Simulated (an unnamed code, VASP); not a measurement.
# AgCl: VASP beside the unnamed code

Aim: how closely do two programs agree when they are given the same cell, functional and k mesh? The cell is taken from a series of runs on this material, whose earlier steps may have relaxed, scaled, displaced or heated it; both programs get it as it stands.

Program: the unnamed code. Level of theory: plane waves, with VASP 6.6.1 beside it; HF with an exact-exchange share of 1. Results are calculated unless marked as measured.

**1. The starting structure**

Symmetry: Fm-3m, No. 225, cubic system. The conventional cell has a = 5.597 Å, b = 5.597 Å, c = 5.597 Å, α = 90.00°, β = 90.00°, γ = 90.00°. Nearest to Ag lie 6 Cl at 2.80 Å. Nearest to Cl lie 6 Ag at 2.80 Å. Farther neighbours and most contacts between anions are not listed.

**2. The unnamed code: single point, HF with an exact-exchange share of 1**

The unnamed code runs on its default PAW (the set named soft_2) files.

With cell and atoms fixed, the geometry can't cause a difference; cores, projectors, grids and the points listed under the comparison can.

input.yaml reads:

```yaml
crystal:
  lattice:
    - [0.0, 2.7985, 2.7985]
    - [2.7985, 0.0, 2.7985]
    - [2.7985, 2.7985, 0.0]
  atoms:
    - { symbol: Ag, position: [0.0, 0.0, 0.0] }
    - { symbol: Cl, position: [0.5, 0.5, 0.5] }
kpoints:
  mp_grid: { grid: [4, 4, 4] }
  band_path:
    path:
      - [0.0, 0.0, 0.0]
      - [0.5, 0.0, 0.5]
      - [0.625, 0.25, 0.625]
      - [0.375, 0.375, 0.75]
      - [0.5, 0.5, 0.5]
      - [0.5, 0.25, 0.75]
      - [0.0375, 0.0375, 0.075]
    npoints: 1
hamiltonian:
  xc: hf
scf:
  occupations: { method: fixed }
  n_extra_bands: 4
output:
  eigenvalues: true
```

Started as:

```bash
$ dft run input.yaml --threads 3 --pin off --max-ram 92160MiB --backend cuda --devices 1 --max-vram 13GiB --events-out ev --progress --plain --runs-dir out
```

Numbers of over 12 decimals in the logs are rounded to 6 here.

Output:

```text
scf.n_extra_bands = 4 over 13 filled bands (N_el = 26.0): the run solves 17 bands
GPUs: using 1 of 1 available (devices: 1).
Engine: dft, x86_64-unknown-linux-gnu
Pseudopotentials: kind: paw
Pseudopotential: Ag, paw, valence charge 19, recommended cutoff 420 eV (normal), Ag.paw
Pseudopotential: Cl, paw, valence charge 7, recommended cutoff 420 eV (normal), Cl.paw
Functional definition: HF
  exchange = exact_x
  correlation = 0
davidson cushion auto → on  (no smearing: the cushion is to keep the highest requested band from converging to the state above it; pin scf.eigensolver.cushion to override)
device memory: the entry about to start is reckoned to put 0.8 GiB on a device that reports 39.1 GiB free (of which the cap on the GPU budget leaves the run 13.0 GiB)
GPU FFT provider: cuFFT
GPU libraries: cuBLAS 13.8.2, cuFFT 12.4.0, cuSOLVER 12.3.4
Crystal: 2 atoms, lattice volume = 43.833 Å³
Basis set: ecut = 420 eV, 869 PW (Γ)
Bands: 17, of which v1, the nominal top of the filled ones, is band 13 counted from 1 (12 counted from 0)
Symmetry: 48 space group operations
Space group: Fm-3m (ITA 225), of the structure as read, at distance tolerance 3.5e-5 Å
k-points: 8 of 64
Non-local potential: Ag, projectors of the file, l = 0: 3, l = 1: 2, l = 2: 2, l = 3: 1
Non-local potential: Cl, projectors of the file, l = 0: 2, l = 1: 2, l = 2: 2
PAW form: soft (Blöchl's): semilocal exchange-correlation on the pseudo side does not see the compensation charge
PAW frozen core: Ag, regenerated for the run's functional, and the local potential with it (the file was generated under x = pbe(κ = 0.804, μ = 0.219515), c = pbe(β = 0.066725))
PAW frozen core: Cl, regenerated for the run's functional, and the local potential with it (the file was generated under x = pbe(κ = 0.804, μ = 0.219515), c = pbe(β = 0.066725))
PAW one-centre angular grid: Ag, 590 points (default); XC on 64 Gauss nodes
PAW one-centre angular grid: Cl, 110 points (default); XC on 64 Gauss nodes
Initial density: superposition of atomic densities (neutral atoms: chi_scale 0, normalization atom), corrected by the library's trained network
Initial wavefunctions: pseudopotential atomic-orbital guess
GPU buffer pool allocated for 19683 grid points (all kernels)
GPU transforms: local potential and band sums: pruned to the plane-wave sphere, on 25×27×27
Functional: x = pbe(κ = 0.804, μ = 0.219515), c = none, warm-up for x = 0 pbe(κ = 0.804, μ = 0.219515) + 1 exact, c = none
SCF iter   1: F=—  HF=-8584.472489 eV  |F-HF|=—  |Δ(HF+E_count)|=         —  Δρ=1.36e-2  dr2=6.72e-2  ethr=1.77e-3  ⟨swp⟩=7.4  Hψ=603  notcnv=0
preconditioner: auto → none  [insulator: Δε(μ)=0.839 eV  Ē_g=10.761 eV  n_scr=14 (ndim 8)  ℏωp=23.8 eV  f_vac=0.038]
SCF iter   2: F=—  HF=-8584.457498 eV  |F-HF|=—  |Δ(HF+E_count)|=   1.50e-2  Δρ=6.23e-3  dr2=1.85e-2  ethr=2.59e-4  ⟨swp⟩=3.1  Hψ=422  notcnv=0
iter 3 solved again at ethr=6.56e-7 eV; its pass at ethr=7.12e-5 eV (dr2=1.71e-4 eV) is discarded
SCF iter   3: F=—  HF=-8584.451852 eV  |F-HF|=—  |Δ(HF+E_count)|=   5.65e-3  Δρ=7.60e-4  dr2=1.72e-4  ethr=6.56e-7  ⟨swp⟩=3.0  Hψ=683  notcnv=0
SCF iter   4: F=-8584.451984 eV  HF=-8584.451979 eV  |F-HF|=4.33e-6  |Δ(HF+E_count)|=   1.27e-4  Δρ=2.27e-4  dr2=1.36e-5  ethr=6.56e-7  ⟨swp⟩=3.0  Hψ=362  notcnv=0
SCF 1 stopped early in 4 iterations: F = -8584.451984 eV  dr2 = 1.36e-5
  greatest PAW one-centre occupation: 1.000 electrons in one spin orbital (limit 2), on the Ag atom at site 0 (counted from 0), in its partial waves of l = 0
device memory: the entry about to start is reckoned to put 1.5 GiB on a device that reports 39.0 GiB free (of which the cap on the GPU budget leaves the run 13.0 GiB)
GPU FFT provider: cuFFT
GPU libraries: cuBLAS 13.8.2, cuFFT 12.4.0, cuSOLVER 12.3.4
Initial density: handed on by an earlier stage of this run
Initial wavefunctions: those handed on with the density
GPU buffer pool allocated for 19683 grid points (all kernels)
GPU transforms: local potential and band sums: pruned to the plane-wave sphere, on 25×27×27
Functional: x = 0 pbe(κ = 0.804, μ = 0.219515) + 1 exact, c = none
Exchange kernel: α = 1.0000, full range, Wigner–Seitz truncation, v(0) = 6895.5578 eV·Å³, q-mesh 4×4×4, nearest image of the exchange supercell L = 15.83 Å, pair-density grid 18×18×18, without the augmentation charges, whose exchange is taken in its separable form by FFT convolution over the k-point mesh (sized by the pseudopotential files, 24×24×24 at the most), smooth part of the exact exchange by density-matrix convolution in up to 1.04 GiB of GPU memory as planned if the GPU has room (build and FFT work areas not counted)
Frozen-core exchange: fock
SCF iter   1: F=—  HF=-8600.018476 eV  |F-HF|=—  |Δ(HF+E_count)|=         —  Δρ=2.04e-2  dr2=1.73e-1  ethr=5.25e-7  ⟨swp⟩=6.2  Hψ=708  notcnv=0
preconditioner: auto → none  [insulator: Δε(μ)=9.535 eV  Ē_g=22.178 eV  n_scr=14 (ndim 8)  ℏωp=23.8 eV  f_vac=0.045]
SCF iter   2: F=—  HF=-8599.936522 eV  |F-HF|=—  |Δ(HF+E_count)|=   8.20e-2  Δρ=6.99e-3  dr2=1.19e-1  ethr=5.25e-7  ⟨swp⟩=4.8  Hψ=574  notcnv=0
SCF iter   3: F=—  HF=-8600.260334 eV  |F-HF|=—  |Δ(HF+E_count)|=   3.24e-1  Δρ=8.41e-3  dr2=4.64e-2  ethr=5.25e-7  ⟨swp⟩=4.9  Hψ=609  notcnv=0
SCF iter   4: F=—  HF=-8600.290190 eV  |F-HF|=—  |Δ(HF+E_count)|=   2.99e-2  Δρ=5.11e-3  dr2=1.28e-2  ethr=5.25e-7  ⟨swp⟩=4.2  Hψ=537  notcnv=0
SCF iter   5: F=—  HF=-8600.287668 eV  |F-HF|=—  |Δ(HF+E_count)|=   2.52e-3  Δρ=8.51e-4  dr2=6.90e-4  ethr=5.25e-7  ⟨swp⟩=4.0  Hψ=538  notcnv=0
[...]
SCF 2 stopped early in 6 iterations: F = -8600.287956 eV  dr2 = 3.39e-4
  greatest PAW one-centre occupation: 1.007 electrons in one spin orbital (limit 2), on the Ag atom at site 0 (counted from 0), in its partial waves of l = 1
hybrid outer 1: dexx = +5.646e-1 eV, tail = 4.46e-3 eV
GPU FFT provider: cuFFT
GPU libraries: cuBLAS 13.8.2, cuFFT 12.4.0, cuSOLVER 12.3.4
GPU buffer pool allocated for 19683 grid points (all kernels)
GPU transforms: local potential and band sums: pruned to the plane-wave sphere, on 25×27×27
Exchange kernel: α = 1.0000, full range, Wigner–Seitz truncation, v(0) = 6895.5578 eV·Å³, q-mesh 4×4×4, nearest image of the exchange supercell L = 15.83 Å, pair-density grid 18×18×18, without the augmentation charges, whose exchange is taken in its separable form by FFT convolution over the k-point mesh (sized by the pseudopotential files, 24×24×24 at the most), smooth part of the exact exchange by density-matrix convolution in up to 1.04 GiB of GPU memory as planned if the GPU has room (build and FFT work areas not counted)
Frozen-core exchange: fock
SCF iter   1: F=—  HF=-8600.293082 eV  |F-HF|=—  |Δ(HF+E_count)|=         —  Δρ=6.45e-4  dr2=4.80e-5  ethr=8.57e-5  ⟨swp⟩=3.0  Hψ=354  notcnv=0
preconditioner: auto → none  [insulator: Δε(μ)=10.391 eV  Ē_g=22.099 eV  n_scr=14 (ndim 8)  ℏωp=23.8 eV  f_vac=0.068]
SCF iter   2: F=—  HF=-8600.293120 eV  |F-HF|=—  |Δ(HF+E_count)|=   3.78e-5  Δρ=2.95e-4  dr2=1.73e-5  ethr=1.44e-7  ⟨swp⟩=3.8  Hψ=447  notcnv=0
SCF iter   3: F=—  HF=-8600.293118 eV  |F-HF|=—  |Δ(HF+E_count)|=   1.96e-6  Δρ=1.18e-4  dr2=3.27e-6  ethr=5.95e-8  ⟨swp⟩=3.1  Hψ=341  notcnv=0
SCF iter   4: F=—  HF=-8600.293117 eV  |F-HF|=—  |Δ(HF+E_count)|=   7.44e-7  Δρ=4.67e-5  dr2=8.95e-7  ethr=1.22e-8  ⟨swp⟩=3.2  Hψ=397  notcnv=0
iter 5 solved again at ethr=7.20e-11 eV; its pass at ethr=3.03e-9 eV (dr2=1.87e-8 eV) is discarded
SCF iter   5: F=-8600.293117 eV  HF=-8600.293117 eV  |F-HF|=1.93e-8  |Δ(HF+E_count)|=   5.54e-7  Δρ=8.29e-6  dr2=2.57e-8  ethr=7.20e-11  ⟨swp⟩=2.0  Hψ=717  notcnv=0
SCF 3 converged in 5 iterations: F = -8600.293117 eV  dr2 = 2.57e-8
  greatest PAW one-centre occupation: 1.008 electrons in one spin orbital (limit 2), on the Ag atom at site 0 (counted from 0), in its partial waves of l = 1
hybrid outer 2: dexx = +1.753e-4 eV, tail = 4.42e-5 eV, Δε = 5.54e-2 eV (about 7.16e-3 eV left of the loop's levels)
GPU FFT provider: cuFFT
GPU libraries: cuBLAS 13.8.2, cuFFT 12.4.0, cuSOLVER 12.3.4
GPU buffer pool allocated for 19683 grid points (all kernels)
GPU transforms: local potential and band sums: pruned to the plane-wave sphere, on 25×27×27
Exchange kernel: α = 1.0000, full range, Wigner–Seitz truncation, v(0) = 6895.5578 eV·Å³, q-mesh 4×4×4, nearest image of the exchange supercell L = 15.83 Å, pair-density grid 18×18×18, without the augmentation charges, whose exchange is taken in its separable form by FFT convolution over the k-point mesh (sized by the pseudopotential files, 24×24×24 at the most), smooth part of the exact exchange by density-matrix convolution in up to 1.04 GiB of GPU memory as planned if the GPU has room (build and FFT work areas not counted)
Frozen-core exchange: fock
SCF iter   1: F=—  HF=-8600.293223 eV  |F-HF|=—  |Δ(HF+E_count)|=         —  Δρ=8.31e-5  dr2=1.17e-6  ethr=8.49e-7  ⟨swp⟩=3.0  Hψ=332  notcnv=0
preconditioner: auto → none  [insulator: Δε(μ)=10.387 eV  Ē_g=22.097 eV  n_scr=14 (ndim 8)  ℏωp=23.8 eV  f_vac=0.068]
SCF iter   2: F=—  HF=-8600.293224 eV  |F-HF|=—  |Δ(HF+E_count)|=   1.46e-6  Δρ=5.25e-5  dr2=4.00e-7  ethr=3.29e-9  ⟨swp⟩=3.2  Hψ=423  notcnv=0
iter 3 solved again at ethr=6.64e-11 eV; its pass at ethr=1.38e-9 eV (dr2=1.73e-8 eV) is discarded
SCF iter   3: F=-8600.293224 eV  HF=-8600.293224 eV  |F-HF|=1.77e-8  |Δ(HF+E_count)|=   2.39e-7  Δρ=7.08e-6  dr2=2.96e-8  ethr=6.64e-11  ⟨swp⟩=2.4  Hψ=706  notcnv=0
SCF 4 converged in 3 iterations: F = -8600.293224 eV  dr2 = 2.96e-8
hybrid outer 3: dexx = +4.320e-6 eV, tail = 4.43e-7 eV, Δε = 8.01e-3 eV (about 1.15e-3 eV left of the loop's levels)
device memory: the entry about to start is reckoned to put 0.3 GiB on a device that reports 39.2 GiB free (of which the cap on the GPU budget leaves the run 13.0 GiB)
NSCF: frozen V_eff on 7 k-points
hybrid SCF converged: 3 outer / 14 inner (+4 warm-up), last move |dexx| = 4.32e-6 eV, tail = 4.43e-7 eV
Stability not checked: this state was not tested for a lower state beside it, because the functional holds exact exchange (a hybrid, or Hartree-Fock), whose exchange loop this test does not read (fock_operator; see scf.lower_state_search)
Free energy (F): -8600.293225 eV
Frozen-core exchange: fock
Harris-Foulkes:  -8600.293225 eV  (|F-HF|=1.77e-8)
Internal energy: -8600.293225 eV  (E = F + TS)
E sigma→0 (E₀):  -8600.293225 eV
Fermi energy:    3.144278 eV
--- Per-component energies (eV) ---
  E_band       = -611.960154
  E_kinetic    = 694.288728
  E_local      = -3266.425335  (includes V_loc(G=0)·N_el)
  E_nonlocal   = 111.162040
  E_hartree    = 1442.283808
  E_xc         = 0.000000
  E_vxc        = 0.000000  (∫ρ·V_xc dr)
  E_exx        = -428.780848  (= α·E_x^exact, valence–valence)
  E_paw        = -4359.406867  (= ΣΔE_a)
  E_vpaw       = -177.996644  (= ΣTr[D̂ρ^β])
  E_aug_tail   = 0.000396  (compensation charges beyond the density's cutoff)
  E_ewald      = -2790.992437
  E_core_change = -2.422711  (= ΣΔE_core)
  E_smearing   = -0.000000  (= −TS)
  E_closure    = -0.000000  (closes the sum)
  Σ components = -8600.293225   (vs F -8600.293225, Δ=0.00e0)
--- Band table (eV; the first three rows and the last of 8) ---
  k-point 0: bands = [... 9 lower, -0.9673, 1.2628, 1.2628, 1.2628, 13.5323, 23.6808, 23.6808, 23.6808]
  k-point 1: bands = [... 9 lower, -0.8180, 0.4680, 2.3360, 2.3360, 15.5374, 20.6438, 22.2910, 22.2910]
  k-point 2: bands = [... 9 lower, -0.6531, 0.3367, 3.1443, 3.1443, 16.4472, 20.4841, 20.6632, 20.6632]
  k-point 7: bands = [... 9 lower, -0.5342, 0.2393, 0.2393, 1.7554, 17.4827, 20.4827, 20.4827, 21.2402]
```

It took 9.6 s on 1 × NVIDIA H100 80GB HBM3 (shared by up to 6 runs) with 3 threads of AMD EPYC 7R13 (Zen 3), shared host; peak memory 1.1 GiB.

[end of part 1 of 2]

[Lines on the potential files, build, host, timing and source positions are cut from VASP's logs without a mark.]

[Logs are printed without paths, hosts, clocks, repeated set-up lines and the standing remarks that a program may print on its own settings, such as how far it seeks lower states.]

[Hosts, paths, dates, database ids (printed as entryN), source tags and the programs' standing remarks are cut or masked in the printed files.]

[VASP runs that did not converge can be left out without a line of their own.]
